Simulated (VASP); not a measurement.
A run of VASP 6.6.1:

The input INCAR:

```
SYSTEM = MnPt
PREC = Accurate ; ENCUT = 600
EDIFF = 1E-6 ; ISMEAR = -1
SIGMA = 0.05 ; LREAL = .FALSE.
LASPH = .TRUE. ; NELM = 150
ALGO = Normal ; ISIF = 3
LWAVE = .FALSE. ; LCHARG = .FALSE.
ISPIN = 2 ; MAGMOM = 0 4
LORBIT = 11 ; LMAXMIX = 4
GGA = RP ; IVDW = 12
IBRION = 2 ; NSW = 60
EDIFFG = -0.01
```

Contents of KPOINTS:

```
regular mesh
0
G
  9 9 7
  0 0 0
```

File POSCAR:

```
MnPt
1.0
    2.8300000000      0.0000000000      0.0000000000
    0.0000000000      2.8300000000      0.0000000000
    0.0000000000      0.0000000000      3.6600000000
Pt Mn
1 1
Direct
    0.5000000000      0.5000000000      0.5000000000
    0.0000000000      0.0000000000      0.0000000000
```

Potentials or basis: VASP PAW PBE potentials, release 64 (Pt, Mn_pv).

Launch:

```console
$ cat potpaw_PBE.64/Pt/POTCAR potpaw_PBE.64/Mn_pv/POTCAR > POTCAR
$ mpirun -np 1 vasp_std > vasp.out
```

Hardware: 1 thread of Intel(R) Xeon(R) 6975P-C (Granite Rapids) (shared host).

Q: Estimate the wall time of this run.

A: Wall time 6.7 min on 1 thread of Intel(R) Xeon(R) 6975P-C (Granite Rapids) (shared host), peak memory 0.24 GiB. Counts: scf iterations 154, k points 60, ion steps 15.
